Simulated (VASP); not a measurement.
LaTe, 2 atoms in the cell. It takes space group Fm-3m (No. 225, cubic). The conventional cell has a = 6.436 Å, b = 6.436 Å, c = 6.436 Å, α = 90.00°, β = 90.00°, γ = 90.00°. Around La (site symmetry m-3m) lie 6 Te at 3.22 Å. Te (site symmetry m-3m) has 6 La at 3.22 Å as nearest neighbours. 

| Item | Value |
| --- | --- |
| Program | VASP 6.6.1 |
| Task | single point |
| Functional | RPBE |
| Potentials or basis | VASP PAW PBE potentials, release 54 (La, Te) |
| Cutoff | 520 eV |
| k mesh | 7 × 7 × 7 |
| Occupations | gaussian, width 0.1 eV |
| Spin | no spin polarisation |
| Further INCAR settings | ALGO = Fast; EDIFF = 1.00e-06; NBANDS = 16 |

Potentials or basis: VASP PAW PBE potentials, release 54 (La, Te).

The run is started by

```console
$ python run.py
```

Hardware: 1 thread of Intel(R) Xeon(R) Platinum 8488C (Sapphire Rapids), on a shared host.

**Question.** Estimate the wall time of this run.

**Answer.** Run time: 67 s on 1 thread of Intel(R) Xeon(R) Platinum 8488C (Sapphire Rapids) (shared host), peak memory 0.22 GiB. Counts: scf iterations 24, k points 20.
